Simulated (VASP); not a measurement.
# BW2 (I4/mcm) in VASP: notebook

Runs on BW2. Level: r2SCAN. Tasks: single point.

Program: VASP 6.6.1. These are calculated values, not measurements. Logs are shortened: lines on timing, memory, paths and dates and some standing lists are left out, and cuts for length are marked.

### Step 1. The cell of the first run

Symmetry: I4/mcm, No. 140, tetragonal system. The conventional cell has a = 5.417 Å, b = 5.417 Å, c = 4.654 Å, α = 90.00°, β = 90.00°, γ = 90.00°. Within 3.1 Å of B (site symmetry 422) lie 8 W at 2.32 Å and 2 B at 2.33 Å. W (site symmetry m2m) has 4 B at 2.32 Å and 11 W at 2.60 to 2.96 Å within 3.1 Å.

### Step 2. Single point, r2SCAN

Input file POSCAR:

```
BW2
1.0
   -2.7082623878      2.7082623878      2.3272357945
    2.7082623878     -2.7082623878      2.3272357945
    2.7082623878      2.7082623878     -2.3272357945
B W
2 4
Direct
    0.2500000000      0.2500000000      0.0000000000
    0.7500000000      0.7500000000      0.0000000000
    0.6694176673      0.1694176673      0.8388353346
    0.1694176673      0.3305823327      0.5000000000
    0.3305823327      0.8305823327      0.1611646654
    0.8305823327      0.6694176673      0.5000000000
```

Input file INCAR.step1:

```
SYSTEM = BW2
  PREC = Accurate
  ENCUT = 550
  ISMEAR = 0
  SIGMA = 0.1
  LREAL = .False.
  LASPH = .True.
  NELM = 120
  NBANDS = 40
  GGA = PE
  ALGO = Normal
  EDIFF = 1E-5
  LWAVE = .True.
  LCHARG = .False.
  GGA_COMPAT = .False.
```

Input file INCAR.step2:

```
SYSTEM = BW2
  PREC = Accurate
  ENCUT = 550
  EDIFF = 1E-6
  ISMEAR = 0
  SIGMA = 0.1
  LREAL = .False.
  LASPH = .True.
  NELM = 120
  ALGO = Normal
  ISIF = 2
  LWAVE = .False.
  LCHARG = .True.
  METAGGA = R2SCAN
  LMIXTAU = .True.
  LELF = .True.
  LVHAR = .True.
  NBANDS = 40
  ISTART = 1
  GGA_COMPAT = .False.
```

Input file KPOINTS:

```
Automatic mesh
0
Gamma
  6 6 6
  0 0 0
```

Potentials or basis: VASP PAW PBE potentials, release 64 (B, W_sv).

Run with:

```
> cat potpaw_PBE.64/B/POTCAR potpaw_PBE.64/W_sv/POTCAR > POTCAR
> cp INCAR.step1 INCAR
> mpirun -np 1 vasp_std > vasp.out
> cp INCAR.step2 INCAR
> mpirun -np 1 vasp_std > vasp.out
```

OUTCAR:

```text
SYSTEM = BW2
   PREC = Accurate
   ENCUT = 550
   EDIFF = 1E-6
   ISMEAR = 0
   LREAL = .False.
   LASPH = .True.
   NELM = 120
   ISIF = 2
   METAGGA = R2SCAN
   ISTART = 1

 ion  position               nearest neighbor table
   1  0.250  0.250  0.000-   5 2.32   3 2.32   4 2.32   4 2.32   6 2.32   6 2.32   5 2.32   3 2.32

   2  0.750  0.750  0.000-   5 2.32   3 2.32   6 2.32   6 2.32   4 2.32   4 2.32   3 2.32   5 2.32

   3  0.669  0.169  0.839-   1 2.32   2 2.32   1 2.32   2 2.32   5 2.60   5 2.63   5 2.63   6 2.85
                             4 2.85   4 2.85   6 2.85   6 2.96   4 2.96   4 2.96   6 2.96
   4  0.169  0.331  0.500-   2 2.32   1 2.32   1 2.32   2 2.32   6 2.60   6 2.63   6 2.63   3 2.85
                             5 2.85   5 2.85   3 2.85   3 2.96   5 2.96   3 2.96   5 2.96
   5  0.331  0.831  0.161-   1 2.32   2 2.32   1 2.32   2 2.32   3 2.60   3 2.63   3 2.63   6 2.85
                             4 2.85   6 2.85   4 2.85   4 2.96   6 2.96   6 2.96   4 2.96
   6  0.831  0.669  0.500-   1 2.32   2 2.32   2 2.32   1 2.32   4 2.60   4 2.63   4 2.63   5 2.85
                             3 2.85   3 2.85   5 2.85   5 2.96   3 2.96   3 2.96   5 2.96

  LATTYP: Found a body centered tetragonal cell.
 ALAT       =     5.4165247756
 C/A-ratio  =     0.8593095724

  Lattice vectors:

 A1 = (  -2.7082623878,   2.7082623878,   2.3272357945)
 A2 = (   2.7082623878,  -2.7082623878,   2.3272357945)
 A3 = (   2.7082623878,   2.7082623878,  -2.3272357945)

Analysis of symmetry for initial positions (statically):
=====================================================================
 Subroutine PRICEL returns:
 Original cell was already a primitive cell.

 Routine SETGRP: Setting up the symmetry group for a
 body centered tetragonal supercell.

 Subroutine GETGRP returns: Found 16 space group operations
 (whereof  8 operations were pure point group operations)
 out of a pool of 16 trial point group operations.

The static configuration has the point symmetry C_4h.
 The point group associated with its full space group is D_4h.

Analysis of symmetry for dynamics (positions and initial velocities):
=====================================================================
 Subroutine PRICEL returns:
 Original cell was already a primitive cell.

 Routine SETGRP: Setting up the symmetry group for a
 body centered tetragonal supercell.

 Subroutine GETGRP returns: Found 16 space group operations
 (whereof  8 operations were pure point group operations)
 out of a pool of 16 trial point group operations.

The dynamic configuration has the point symmetry C_4h.
 The point group associated with its full space group is D_4h.

 Subroutine INISYM returns: Found 16 space group operations
 (whereof  8 operations are pure point group operations),
 and found     1 'primitive' translations

----------------------------------------------------------------------------------------

                                     Primitive cell

  volume of cell :      68.2782

  direct lattice vectors                    reciprocal lattice vectors
    -2.708262388  2.708262388  2.327235794     0.000000000  0.184620221  0.214847160
     2.708262388 -2.708262388  2.327235794     0.184620221  0.000000000  0.214847160
     2.708262388  2.708262388 -2.327235794     0.184620221  0.184620221  0.000000000

  length of vectors
     4.481673434  4.481673434  4.481673434     0.283273592  0.283273592  0.261092420

  position of ions in fractional coordinates (direct lattice)
     0.250000000  0.250000000  0.000000000
     0.750000000  0.750000000  0.000000000
     0.669417667  0.169417667  0.838835335
     0.169417667  0.330582333  0.500000000
     0.330582333  0.830582333  0.161164665
     0.830582333  0.669417667  0.500000000

  ion indices of the primitive-cell ions
   primitive index   ion index
                 1           1
                 2           2
                 3           3
                 4           4
                 5           5
                 6           6

----------------------------------------------------------------------------------------

 KPOINTS: Automatic mesh

Automatic generation of k-mesh.
 Grid dimensions read from file:
 generate k-points for:    6    6    6

 Generating k-lattice:

  Cartesian coordinates                     Fractional coordinates (reciprocal lattice)
     0.000000000  0.030770037  0.035807860     0.166666667 -0.000000000  0.000000000
     0.030770037  0.000000000  0.035807860    -0.000000000  0.166666667  0.000000000
     0.030770037  0.030770037  0.000000000     0.000000000  0.000000000  0.166666667

  Length of vectors
     0.047212265  0.047212265  0.043515403

  Shift w.r.t. Gamma in fractional coordinates (k-lattice)
     0.000000000  0.000000000  0.000000000

 Subroutine IBZKPT returns following result:
 ===========================================

 Found     30 irreducible k-points:

 Following reciprocal coordinates:
            Coordinates               Weight
  0.000000  0.000000  0.000000      1.000000
  0.166667  0.000000 -0.000000      8.000000
  0.333333  0.000000 -0.000000      8.000000
  0.500000  0.000000 -0.000000      4.000000
  0.166667  0.166667 -0.000000      8.000000
  0.333333  0.166667 -0.000000     16.000000
[... 16 lines left out ...]
 -0.333333 -0.333333  0.166667      8.000000
 -0.166667 -0.333333  0.166667      8.000000
 [... further k-points ...]
   k-points           NKPTS =     30   k-points in BZ     NKDIM =     30   number of bands    NBANDS=     40
   number of dos      NEDOS =    301   number of ions     NIONS =      6
   total plane-waves  NPLWV =  46656
   dimension x,y,z NGX =    36 NGY =   36 NGZ =   36
   dimension x,y,z NGXF=    72 NGYF=   72 NGZF=   72
   ions per type =               2   4
   NGX,Y,Z   is equivalent  to a cutoff of  13.35, 13.35, 13.35 a.u.
   NGXF,Y,Z  is equivalent  to a cutoff of  26.71, 26.71, 26.71 a.u.
 SYSTEM =  BW2
   PREC   = accura    normal or accurate (medium, high low for compatibility)
   ISTART =      1    job   : 0-new  1-cont  2-samecut
   ICHARG =      0    charge: 1-file 2-atom 10-const
   ISPIN  =      1    spin polarized calculation?
   LNONCOLLINEAR =      F non collinear calculations
   LSORBIT =      F    spin-orbit coupling
   LASPH  =      T    aspherical Exc in radial PAW
   ENCUT  =  550.0 eV  40.42 Ry    6.36 a.u.   8.57  8.57  8.57*2*pi/ulx,y,z
   NELM   =    120;   NELMIN=  2; NELMDL=  0     # of ELM steps
   EDIFF  = 0.1E-05   stopping-criterion for ELM
   LREAL  =      F    real-space projection
   EDIFFG = 0.1E-04   stopping-criterion for IOM
   NSW    =      0    number of steps for IOM
   IBRION =     -1    ionic relax: 0-MD 1-quasi-New 2-CG
   NFREE  =      0    steps in history (QN), initial steepest desc. (CG)
   ISIF   =      2    stress and relaxation
   ISYM   =      2    0-nonsym 1-usesym 2-fastsym
   POTIM  = 0.5000    time-step for ionic-motion
   TEBEG  =    0.0;   TEEND  =   0.0 temperature during run
   PSTRESS=    0.0 pullay stress
   NELECT =      62.0000    total number of electrons
   NUPDOWN=      -1.0000    fix difference up-down
   EMIN   =  10.00;   EMAX   =-10.00  energy-range for DOS
   EFERMI =   0.00;   METHOD = LEGACY
   ISMEAR =     0;   SIGMA  =   0.10  broadening in eV -4-tet -1-fermi 0-gaus
   EFERMI_NEDOS =   21; number of points for ismear=-14 and -15
   IALGO  =     38    algorithm
   IMIX   =      4    mixing-type and parameters
     AMIX     =   0.40;   BMIX     =  1.00
     AMIX_MAG =   1.60;   BMIX_MAG =  1.00
  volume/ion in A,a.u.               =      11.38        76.79
  Fermi-wavevector in a.u.,A,eV,Ry     =   1.585300  2.995782 34.193834  2.513176
  Thomas-Fermi vector in A             =   2.684786
   LORBIT       =      0    0 simple, 1 ext, 2 COOP (PROOUT), +10 PAW based schemes
   METAGGA = R2SCAN    functional components
   LHFCALC =     F    Hartree Fock is set to
   AEXX    =    0.0000 exact exchange contribution
   IVDW    =     0    specifies the selected vdW correction
   LEPSILON=     F    determine dielectric tensor
   LRPA    =     F    only Hartree local field effects (RPA)
 non-spin polarized calculation
 Gauss-broadening in eV      SIGMA  =   0.10
  energy-cutoff  :      550.00
  volume of cell :       68.28
 maximum number of plane-waves:      2025
 NGX is ok and might be reduce to    36
   NGX = 17   NGY = 17   NGZ = 17

 number of electron      62.0000002 magnetization

 Free energy of the ion-electron system (eV)
  ---------------------------------------------------
  ext. energy  EPLUGINS =         0.00000000
  ---------------------------------------------------
  free energy    TOTEN  =      -221.14687802 eV

  energy without entropy =     -221.13679866  energy(sigma->0) =     -221.14183834

 E-fermi :  12.5117     XC(G=0): -15.4366

 val. band max:       12.4730769699   @ k =   0.5000   0.5000   0.5000
 cond. band min:      12.5245458607   @ k =  -0.1667   0.1667   0.1667
 fundamental gap:      0.0514688908
 Fermi energy:        12.5116515978

 k-point     1 :       0.0000    0.0000    0.0000
  band No.  band energies     occupation
      1     -63.5534      2.00000
      2     -63.4162      2.00000
      3     -63.3115      2.00000
      4     -63.3115      2.00000
      5     -27.6849      2.00000
      6     -27.5756      2.00000
[... 32 lines left out ...]
     39      18.9236      0.00000
     40      19.3978      0.00000

 k-point     2 :       0.1667    0.0000   -0.0000
  band No.  band energies     occupation
      1     -63.5364      2.00000
      2     -63.4136      2.00000
      3     -63.3234      2.00000
      4     -63.3196      2.00000
      5     -27.7423      2.00000
      6     -27.6602      2.00000
[... 32 lines left out ...]
     39      18.1098      0.00000
     40      18.7866      0.00000

 k-point     3 :       0.3333    0.0000   -0.0000
  band No.  band energies     occupation
      1     -63.4916      2.00000
      2     -63.4101      2.00000
      3     -63.3526      2.00000
      4     -63.3398      2.00000
      5     -27.8140      2.00000
      6     -27.7706      2.00000
[... 853 lines left out ...]
  band No.  band energies     occupation
      1     -63.4331      2.00000
      2     -63.4126      2.00000
      3     -63.3942      2.00000
      4     -63.3548      2.00000
      5     -27.9071      2.00000
      6     -27.6360      2.00000
[... 32 lines left out ...]
     39      17.0153      0.00000
     40      17.2693      0.00000

 k-point    24 :      -0.1667   -0.3333    0.1667
  band No.  band energies     occupation
      1     -63.4694      2.00000
      2     -63.3968      2.00000
      3     -63.3655      2.00000
      4     -63.3628      2.00000
      5     -27.9336      2.00000
      6     -27.6172      2.00000
[... 32 lines left out ...]
     39      16.8387      0.00000
     40      17.7977      0.00000

 [... further k-points ...]
[... 5 lines left out ...]
  --------------------------------------------------------------------------------------
  -------------------------------------------------------------------------------------
  Total       13.5673989     13.5673989     13.4912931      0.0000000     -0.0000000      0.0000000
  in kB      318.3650022    318.3650022    316.5791467      0.0000000     -0.0000000      0.0000000
  external PRESSURE =     317.7697171 kB  Pullay stress =       0.0000000 kB

 VOLUME and BASIS-vectors are now :
 -----------------------------------------------------------------------------
  energy-cutoff  :      550.00
  volume of cell :       68.28
      direct lattice vectors                 reciprocal lattice vectors
    -2.708262388  2.708262388  2.327235794     0.000000000  0.184620221  0.214847160
     2.708262388 -2.708262388  2.327235794     0.184620221  0.000000000  0.214847160
     2.708262388  2.708262388 -2.327235794     0.184620221  0.184620221  0.000000000

 POSITION                                       TOTAL-FORCE (eV/Angst)
 -----------------------------------------------------------------------------------
      0.00000      0.00000      1.16362        -0.000000      0.000000      0.000000
      0.00000      0.00000      3.49085        -0.000000      0.000000      0.000000
      0.91765      3.62592      0.00000         0.001161      0.001161      0.000000
      1.79061      0.91765      0.00000        -0.001161      0.001161      0.000000
      1.79061     -0.91765      2.32724        -0.001161     -0.001161     -0.000000
      0.91765      1.79061      2.32724         0.001161     -0.001161      0.000000
 -----------------------------------------------------------------------------------
    total drift:                               -0.000000      0.000000     -0.000000

  FREE ENERGIE OF THE ION-ELECTRON SYSTEM (eV)
  ---------------------------------------------------
  free  energy   TOTEN  =      -221.1468780174 eV

  energy  without entropy=     -221.1367986649  energy(sigma->0) =     -221.14183834
```

Run time: 4 min. Hardware: 1 thread of Oxide Virtual Turin-like, shared host; peak memory 0.22 GiB.

Results:

| Property | Result |
| --- | --- |
| Free energy | -221.1469 eV |
| Pressure | 31.8 GPa |
| Band gap on the k mesh | zero (bands 31 and 32 overlap by 1.32 eV) |

Levels at points of the mesh, in eV from the Fermi level:
```
           k point  band 28  band 29  band 30  band 31  band 32  band 33  band 34  band 35
(0.00, 0.00, 0.00)    -3.10    -1.85    -1.28    -0.05     0.98     0.98     1.70     2.74
(0.50, 0.00, 0.00)    -3.35    -1.92    -1.92     0.30     0.30     2.23     2.23     2.93
(0.50, 0.50, 0.00)    -2.54    -1.47    -0.71    -0.54     0.41     0.43     0.73     3.30
(0.50, 0.50, 0.50)    -2.21    -2.21    -2.13    -1.25    -0.04    -0.04     0.31     1.62
```

Caveat: the cell stands under pressure; the PAW data sets were made with another functional, which shifts forces and pressure a little; spin-orbit coupling is left out, which moves the levels of the heavy elements.

(Continued in part 2 of 2.)

The gap in the log of VASP goes by the Fermi energy; the results here count the filled bands.